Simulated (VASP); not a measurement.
# ZrAu (P4/mmm) in VASP: further runs

The runs below take ZrAu through single point, with PBEsol.

Program: VASP 6.6.1. These are calculated values, not measurements. Logs are shortened: lines on timing, memory, paths and dates and some standing lists are left out, and cuts for length are marked.

### 1 The cell of the first run

The structure is tetragonal, space group P4/mmm (No. 123). Conventional cell: a = 3.166 Å, b = 3.166 Å, c = 3.918 Å, α = 90.00°, β = 90.00°, γ = 90.00°. Within 4.0 Å of Zr (site symmetry 4/mmm) lie 8 Au at 2.97 Å and 6 Zr at 3.17 to 3.92 Å. Within 4.0 Å of Au (site symmetry 4/mmm) lie 8 Zr at 2.97 Å and 6 Au at 3.17 to 3.92 Å.

### 2 Single point, PBEsol

Input file INCAR:

```
ALGO = Normal
EDIFF = 1E-6
ENCUT = 500
GGA = PS
GGA_COMPAT = False
ISIF = 2
ISMEAR = 1
LASPH = True
LCHARG = False
LREAL = False
LWAVE = False
NBANDS = 18
NELM = 120
PREC = Accurate
SIGMA = 0.1
```

Input file KPOINTS:

```
k-points
0
Gamma
  2 2 2
```

Input file POSCAR:

```
ZrAu
1.0
    3.1656600000      0.0000000000      0.0000000000
    0.0000000000      3.1656600000      0.0000000000
    0.0000000000      0.0000000000      3.9175400000
Zr Au
1 1
Direct
    0.0000000000      0.0000000000      0.0000000000
    0.5000000000      0.5000000000      0.5000000000
```

Potentials or basis: VASP PAW PBE potentials, release 64 (Zr_sv, Au).

Command:

```sh
cat potpaw_PBE.64/Zr_sv/POTCAR potpaw_PBE.64/Au/POTCAR > POTCAR
mpirun -np 1 vasp_std > vasp.out
```

OUTCAR:

```text
EDIFF = 1E-6
   ENCUT = 500
   GGA = PS
   ISIF = 2
   ISMEAR = 1
   LASPH = True
   LREAL = False
   NELM = 120
   PREC = Accurate

 ion  position               nearest neighbor table
   1  0.000  0.000  0.000-   2 2.97   2 2.97   2 2.97   2 2.97   2 2.97   2 2.97   2 2.97   2 2.97

   2  0.500  0.500  0.500-   1 2.97   1 2.97   1 2.97   1 2.97   1 2.97   1 2.97   1 2.97   1 2.97

  LATTYP: Found a simple tetragonal cell.
 ALAT       =     3.1656600000
 C/A-ratio  =     1.2375112931

  Lattice vectors:

 A1 = (   3.1656600000,   0.0000000000,   0.0000000000)
 A2 = (   0.0000000000,   3.1656600000,   0.0000000000)
 A3 = (   0.0000000000,   0.0000000000,   3.9175400000)

Analysis of symmetry for initial positions (statically):
=====================================================================
 Subroutine PRICEL returns:
 Original cell was already a primitive cell.

 Routine SETGRP: Setting up the symmetry group for a
 simple tetragonal supercell.

 Subroutine GETGRP returns: Found 16 space group operations
 (whereof 16 operations were pure point group operations)
 out of a pool of 16 trial point group operations.

The static configuration has the point symmetry D_4h.

Analysis of symmetry for dynamics (positions and initial velocities):
=====================================================================
 Subroutine PRICEL returns:
 Original cell was already a primitive cell.

 Routine SETGRP: Setting up the symmetry group for a
 simple tetragonal supercell.

 Subroutine GETGRP returns: Found 16 space group operations
 (whereof 16 operations were pure point group operations)
 out of a pool of 16 trial point group operations.

The dynamic configuration has the point symmetry D_4h.

 Subroutine INISYM returns: Found 16 space group operations
 (whereof 16 operations are pure point group operations),
 and found     1 'primitive' translations

----------------------------------------------------------------------------------------

                                     Primitive cell

  volume of cell :      39.2592

  direct lattice vectors                    reciprocal lattice vectors
     3.165660000  0.000000000  0.000000000     0.315889893  0.000000000  0.000000000
     0.000000000  3.165660000  0.000000000     0.000000000  0.315889893  0.000000000
     0.000000000  0.000000000  3.917540000     0.000000000  0.000000000  0.255262231

  length of vectors
     3.165660000  3.165660000  3.917540000     0.315889893  0.315889893  0.255262231

  position of ions in fractional coordinates (direct lattice)
     0.000000000  0.000000000  0.000000000
     0.500000000  0.500000000  0.500000000

  ion indices of the primitive-cell ions
   primitive index   ion index
                 1           1
                 2           2

----------------------------------------------------------------------------------------

 KPOINTS: k-points

Automatic generation of k-mesh.
 Grid dimensions read from file:
 generate k-points for:    2    2    2

 Generating k-lattice:

  Cartesian coordinates                     Fractional coordinates (reciprocal lattice)
     0.157944947  0.000000000  0.000000000     0.500000000  0.000000000  0.000000000
     0.000000000  0.157944947  0.000000000     0.000000000  0.500000000  0.000000000
     0.000000000  0.000000000  0.127631115     0.000000000  0.000000000  0.500000000

  Length of vectors
     0.157944947  0.157944947  0.127631115

  Shift w.r.t. Gamma in fractional coordinates (k-lattice)
     0.000000000  0.000000000  0.000000000

 Subroutine IBZKPT returns following result:
 ===========================================

 Found      6 irreducible k-points:

 Following reciprocal coordinates:
            Coordinates               Weight
  0.000000  0.000000  0.000000      1.000000
  0.500000  0.000000  0.000000      2.000000
  0.500000  0.500000  0.000000      1.000000
  0.000000  0.000000  0.500000      1.000000
  0.500000  0.000000  0.500000      2.000000
  0.500000  0.500000  0.500000      1.000000
   k-points           NKPTS =      6   k-points in BZ     NKDIM =      6   number of bands    NBANDS=     18
   number of dos      NEDOS =    301   number of ions     NIONS =      2
   total plane-waves  NPLWV =  17280
   dimension x,y,z NGX =    24 NGY =   24 NGZ =   30
   dimension x,y,z NGXF=    48 NGYF=   48 NGZF=   60
   ions per type =               1   1
   NGX,Y,Z   is equivalent  to a cutoff of  12.60, 12.60, 12.73 a.u.
   NGXF,Y,Z  is equivalent  to a cutoff of  25.21, 25.21, 25.46 a.u.
 SYSTEM =  unknown system
   PREC   = accura    normal or accurate (medium, high low for compatibility)
   ISTART =      0    job   : 0-new  1-cont  2-samecut
   ICHARG =      2    charge: 1-file 2-atom 10-const
   ISPIN  =      1    spin polarized calculation?
   LNONCOLLINEAR =      F non collinear calculations
   LSORBIT =      F    spin-orbit coupling
   LASPH  =      T    aspherical Exc in radial PAW
   ENCUT  =  500.0 eV  36.75 Ry    6.06 a.u.   5.77  5.77  7.14*2*pi/ulx,y,z
   NELM   =    120;   NELMIN=  2; NELMDL= -5     # of ELM steps
   EDIFF  = 0.1E-05   stopping-criterion for ELM
   LREAL  =      F    real-space projection
   EDIFFG = 0.1E-04   stopping-criterion for IOM
   NSW    =      0    number of steps for IOM
   IBRION =     -1    ionic relax: 0-MD 1-quasi-New 2-CG
   NFREE  =      0    steps in history (QN), initial steepest desc. (CG)
   ISIF   =      2    stress and relaxation
   ISYM   =      2    0-nonsym 1-usesym 2-fastsym
   POTIM  = 0.5000    time-step for ionic-motion
   TEBEG  =    0.0;   TEEND  =   0.0 temperature during run
   PSTRESS=    0.0 pullay stress
   NELECT =      23.0000    total number of electrons
   NUPDOWN=      -1.0000    fix difference up-down
   EMIN   =  10.00;   EMAX   =-10.00  energy-range for DOS
   EFERMI =   0.00;   METHOD = LEGACY
   ISMEAR =     1;   SIGMA  =   0.10  broadening in eV -4-tet -1-fermi 0-gaus
   EFERMI_NEDOS =   21; number of points for ismear=-14 and -15
   IALGO  =     38    algorithm
   IMIX   =      4    mixing-type and parameters
     AMIX     =   0.40;   BMIX     =  1.00
     AMIX_MAG =   1.60;   BMIX_MAG =  1.00
  volume/ion in A,a.u.               =      19.63       132.47
  Fermi-wavevector in a.u.,A,eV,Ry     =   1.369841  2.588624 25.530843  1.876464
  Thomas-Fermi vector in A             =   2.495680
   LORBIT       =      0    0 simple, 1 ext, 2 COOP (PROOUT), +10 PAW based schemes
   GGA     = PS    functional components
   LHFCALC =     F    Hartree Fock is set to
   AEXX    =    0.0000 exact exchange contribution
   IVDW    =     0    specifies the selected vdW correction
   LEPSILON=     F    determine dielectric tensor
   LRPA    =     F    only Hartree local field effects (RPA)
 non-spin polarized calculation
 Methfessel and Paxton  Order N= 1 SIGMA  =   0.10
  energy-cutoff  :      500.00
  volume of cell :       39.26
 maximum number of plane-waves:      1032
 NGX is ok and might be reduce to    24
   NGX = 11   NGY = 11   NGZ = 15

 number of electron      23.0000004 magnetization

 Free energy of the ion-electron system (eV)
  ---------------------------------------------------
  ext. energy  EPLUGINS =         0.00000000
  ---------------------------------------------------
  free energy    TOTEN  =       -14.05749493 eV

  energy without entropy =      -14.05192483  energy(sigma->0) =      -14.05563823

 E-fermi :   9.3817     XC(G=0): -12.0360

 val. band max:        9.2435738553   @ k =   0.0000   0.0000   0.0000
 cond. band min:       9.3835784761   @ k =   0.5000   0.0000   0.5000
 fundamental gap:      0.1400046208
 Fermi energy:         9.3816613689

 k-point     1 :       0.0000    0.0000    0.0000
  band No.  band energies     occupation
      1     -39.2317      2.00000
      2     -17.2717      2.00000
      3     -17.0069      2.00000
      4     -17.0069      2.00000
      5       1.4409      2.00000
      6       3.5096      2.00000
[... 10 lines left out ...]
     17      17.8283      0.00000
     18      17.8283      0.00000

 k-point     2 :       0.5000    0.0000    0.0000
  band No.  band energies     occupation
      1     -39.1746      2.00000
      2     -17.6194      2.00000
      3     -17.2165      2.00000
      4     -16.9558      2.00000
      5       4.0169      2.00000
      6       4.4403      2.00000
[... 10 lines left out ...]
     17      18.9801      0.00000
     18      21.7841      0.00000

 k-point     3 :       0.5000    0.5000    0.0000
  band No.  band energies     occupation
      1     -39.1209      2.00000
      2     -17.5197      2.00000
      3     -17.5197      2.00000
      4     -17.1424      2.00000
      5       3.4290      2.00000
      6       3.5978      2.00000
[... 10 lines left out ...]
     17      16.3036      0.00000
     18      17.9192      0.00000

 k-point     4 :       0.0000    0.0000    0.5000
  band No.  band energies     occupation
      1     -39.2267      2.00000
      2     -17.3761      2.00000
      3     -17.0076      2.00000
      4     -17.0076      2.00000
      5       3.3119      2.00000
      6       4.1973      2.00000
[... 10 lines left out ...]
     17      22.3063      0.00000
     18      23.3570      0.00000

 k-point     5 :       0.5000    0.0000    0.5000
  band No.  band energies     occupation
      1     -39.1719      2.00000
      2     -17.5923      2.00000
      3     -17.2785      2.00000
      4     -16.9483      2.00000
      5       3.3522      2.00000
      6       3.6240      2.00000
[... 10 lines left out ...]
     17      16.3990      0.00000
     18      18.1803      0.00000

 k-point     6 :       0.5000    0.5000    0.5000
  band No.  band energies     occupation
      1     -39.1173      2.00000
      2     -17.5235      2.00000
      3     -17.5235      2.00000
      4     -17.2208      2.00000
      5       4.3147      2.00000
      6       4.5527      2.00000
[... 10 lines left out ...]
     17      17.3402      0.00000
     18      18.2519      0.00000

------------------------ aborting loop because EDIFF is reached ----------------------------------------

  FORCE on cell =-STRESS in cart. coord.  units (eV):
  Direction    XX          YY          ZZ          XY          YZ          ZX
  --------------------------------------------------------------------------------------
  -------------------------------------------------------------------------------------
  Total       -1.3031845     -1.3031845     -2.2033673      0.0000000      0.0000000      0.0000000
  in kB      -53.1832065    -53.1832065    -89.9198378      0.0000000      0.0000000      0.0000000
  external PRESSURE =     -65.4287503 kB  Pullay stress =       0.0000000 kB

 VOLUME and BASIS-vectors are now :
 -----------------------------------------------------------------------------
  energy-cutoff  :      500.00
  volume of cell :       39.26
      direct lattice vectors                 reciprocal lattice vectors
     3.165660000  0.000000000  0.000000000     0.315889893  0.000000000  0.000000000
     0.000000000  3.165660000  0.000000000     0.000000000  0.315889893  0.000000000
     0.000000000  0.000000000  3.917540000     0.000000000  0.000000000  0.255262231

 POSITION                                       TOTAL-FORCE (eV/Angst)
 -----------------------------------------------------------------------------------
      0.00000      0.00000      0.00000         0.000000      0.000000      0.000000
      1.58283      1.58283      1.95877         0.000000      0.000000      0.000000
 -----------------------------------------------------------------------------------
    total drift:                                0.000000      0.000000     -0.000000

  FREE ENERGIE OF THE ION-ELECTRON SYSTEM (eV)
  ---------------------------------------------------
  free  energy   TOTEN  =       -14.0574949308 eV

  energy  without entropy=      -14.0519248260  energy(sigma->0) =      -14.05563823
```

It took 7.4 s on 1 thread of Intel Xeon Platinum 8259CL at 2.50GHz (Skylake/Cascade Lake), shared host; peak memory 0.15 GiB.

What came out:

* Free energy: -14.0575 eV
* Pressure: -6.5 GPa
* Band gap on the k mesh: zero (an odd number of electrons rules out a gap without spin polarisation)

Stress tensor (GPa, compression positive):
```
-5.32  0.00  0.00
 0.00 -5.32  0.00
 0.00  0.00 -8.99
```

Caveat: the k points lie up to 0.99 Å⁻¹ apart, too coarse for converged energies and pressures of a metal; the PAW data sets were made with another functional, which shifts forces and pressure a little; spin-orbit coupling is left out, which moves the levels of the heavy elements.

### 3 Single point, PBEsol

Input file INCAR:

```
SYSTEM = ZrAu
  ALGO = Normal
  EDIFF = 1E-6
  ENCUT = 500
  GGA = PS
  GGA_COMPAT = .FALSE.
  ISIF = 2
  ISMEAR = 1
  LASPH = .TRUE.
  LCHARG = .FALSE.
  LREAL = .FALSE.
  LWAVE = .FALSE.
  NBANDS = 18
  NELM = 120
  PREC = Accurate
  SIGMA = 0.1
```

Input file KPOINTS:

```
k-points
0
G
  3 3 3
  0 0 0
```

POSCAR is that of step 2.

Potentials or basis: VASP PAW PBE potentials, release 64 (Zr_sv, Au).

Command:

```sh
cat potpaw_PBE.64/Zr_sv/POTCAR potpaw_PBE.64/Au/POTCAR > POTCAR
mpirun -np 1 vasp_std > vasp.out
```

OUTCAR:

```text
SYSTEM = ZrAu
   EDIFF = 1E-6
   ENCUT = 500
   GGA = PS
   ISIF = 2
   ISMEAR = 1
   LASPH = .TRUE.
   LREAL = .FALSE.
   NELM = 120
   PREC = Accurate

 ion  position               nearest neighbor table
   1  0.000  0.000  0.000-   2 2.97   2 2.97   2 2.97   2 2.97   2 2.97   2 2.97   2 2.97   2 2.97

   2  0.500  0.500  0.500-   1 2.97   1 2.97   1 2.97   1 2.97   1 2.97   1 2.97   1 2.97   1 2.97

  LATTYP: Found a simple tetragonal cell.
 ALAT       =     3.1656600000
 C/A-ratio  =     1.2375112931

  Lattice vectors:

 A1 = (   3.1656600000,   0.0000000000,   0.0000000000)
 A2 = (   0.0000000000,   3.1656600000,   0.0000000000)
 A3 = (   0.0000000000,   0.0000000000,   3.9175400000)

Analysis of symmetry for initial positions (statically):
=====================================================================
 Subroutine PRICEL returns:
 Original cell was already a primitive cell.

 Routine SETGRP: Setting up the symmetry group for a
 simple tetragonal supercell.

 Subroutine GETGRP returns: Found 16 space group operations
 (whereof 16 operations were pure point group operations)
 out of a pool of 16 trial point group operations.

[... 141 lines left out ...]

  energy without entropy =      -14.11295951  energy(sigma->0) =      -14.11456646

 E-fermi :   9.8207     XC(G=0): -12.0561

 val. band max:        9.7871121080   @ k =   0.3333   0.0000   0.0000
 cond. band min:       9.8832350833   @ k =   0.3333   0.0000   0.3333
 fundamental gap:      0.0961229753
 Fermi energy:         9.8206756814

 k-point     1 :       0.0000    0.0000    0.0000
  band No.  band energies     occupation
      1     -39.2338      2.00000
      2     -17.2915      2.00000
      3     -17.0027      2.00000
      4     -17.0027      2.00000
      5       1.3844      2.00000
      6       3.4572      2.00000
[... 103 lines left out ...]
      5       4.0414      2.00000
      6       4.3836      2.00000
[... 10 lines left out ...]
     17      17.0518      0.00000
     18      17.9486      0.00000

------------------------ aborting loop because EDIFF is reached ----------------------------------------

  FORCE on cell =-STRESS in cart. coord.  units (eV):
  Direction    XX          YY          ZZ          XY          YZ          ZX
  --------------------------------------------------------------------------------------
  -------------------------------------------------------------------------------------
  Total       -2.2664966     -2.2664966      0.2288554      0.0000000      0.0000000     -0.0000000
  in kB      -92.4961556    -92.4961556      9.3396318      0.0000000      0.0000000     -0.0000000
  external PRESSURE =     -58.5508932 kB  Pullay stress =       0.0000000 kB

 VOLUME and BASIS-vectors are now :
 -----------------------------------------------------------------------------
  energy-cutoff  :      500.00
  volume of cell :       39.26
      direct lattice vectors                 reciprocal lattice vectors
     3.165660000  0.000000000  0.000000000     0.315889893  0.000000000  0.000000000
     0.000000000  3.165660000  0.000000000     0.000000000  0.315889893  0.000000000
     0.000000000  0.000000000  3.917540000     0.000000000  0.000000000  0.255262231

 POSITION                                       TOTAL-FORCE (eV/Angst)
 -----------------------------------------------------------------------------------
      0.00000      0.00000      0.00000         0.000000      0.000000      0.000000
      1.58283      1.58283      1.95877         0.000000      0.000000      0.000000
 -----------------------------------------------------------------------------------
    total drift:                                0.000000      0.000000     -0.000000

  FREE ENERGIE OF THE ION-ELECTRON SYSTEM (eV)
  ---------------------------------------------------
  free  energy   TOTEN  =       -14.1153699323 eV

  energy  without entropy=      -14.1129595122  energy(sigma->0) =      -14.11456646
```

Wall time 9.4 s (1 thread of Intel Xeon Platinum 8259CL at 2.50GHz (Skylake/Cascade Lake), shared host); peak memory 0.14 GiB.

Results:

- Free energy: -14.1154 eV
- Pressure: -5.9 GPa
- Band gap on the k mesh: zero (an odd number of electrons rules out a gap without spin polarisation)

Levels at points of the mesh, in eV from the Fermi level:
| k point | band 7 | band 8 | band 9 | band 10 | band 11 | band 12 | band 13 | band 14 | band 15 | band 16 |
| --- | --- | --- | --- | --- | --- | --- | --- | --- | --- | --- |
| (0.00, 0.00, 0.00) | -6.32 | -4.78 | -4.78 | -4.15 | -0.59 | 0.36 | 3.11 | 3.59 | 3.59 | 4.08 |

Caveat: the k points lie up to 0.66 Å⁻¹ apart, too coarse for converged energies and pressures of a metal; the PAW data sets were made with another functional, which shifts forces and pressure a little; spin-orbit coupling is left out, which moves the levels of the heavy elements.

The gap in the log of VASP goes by the Fermi energy; the results here count the filled bands.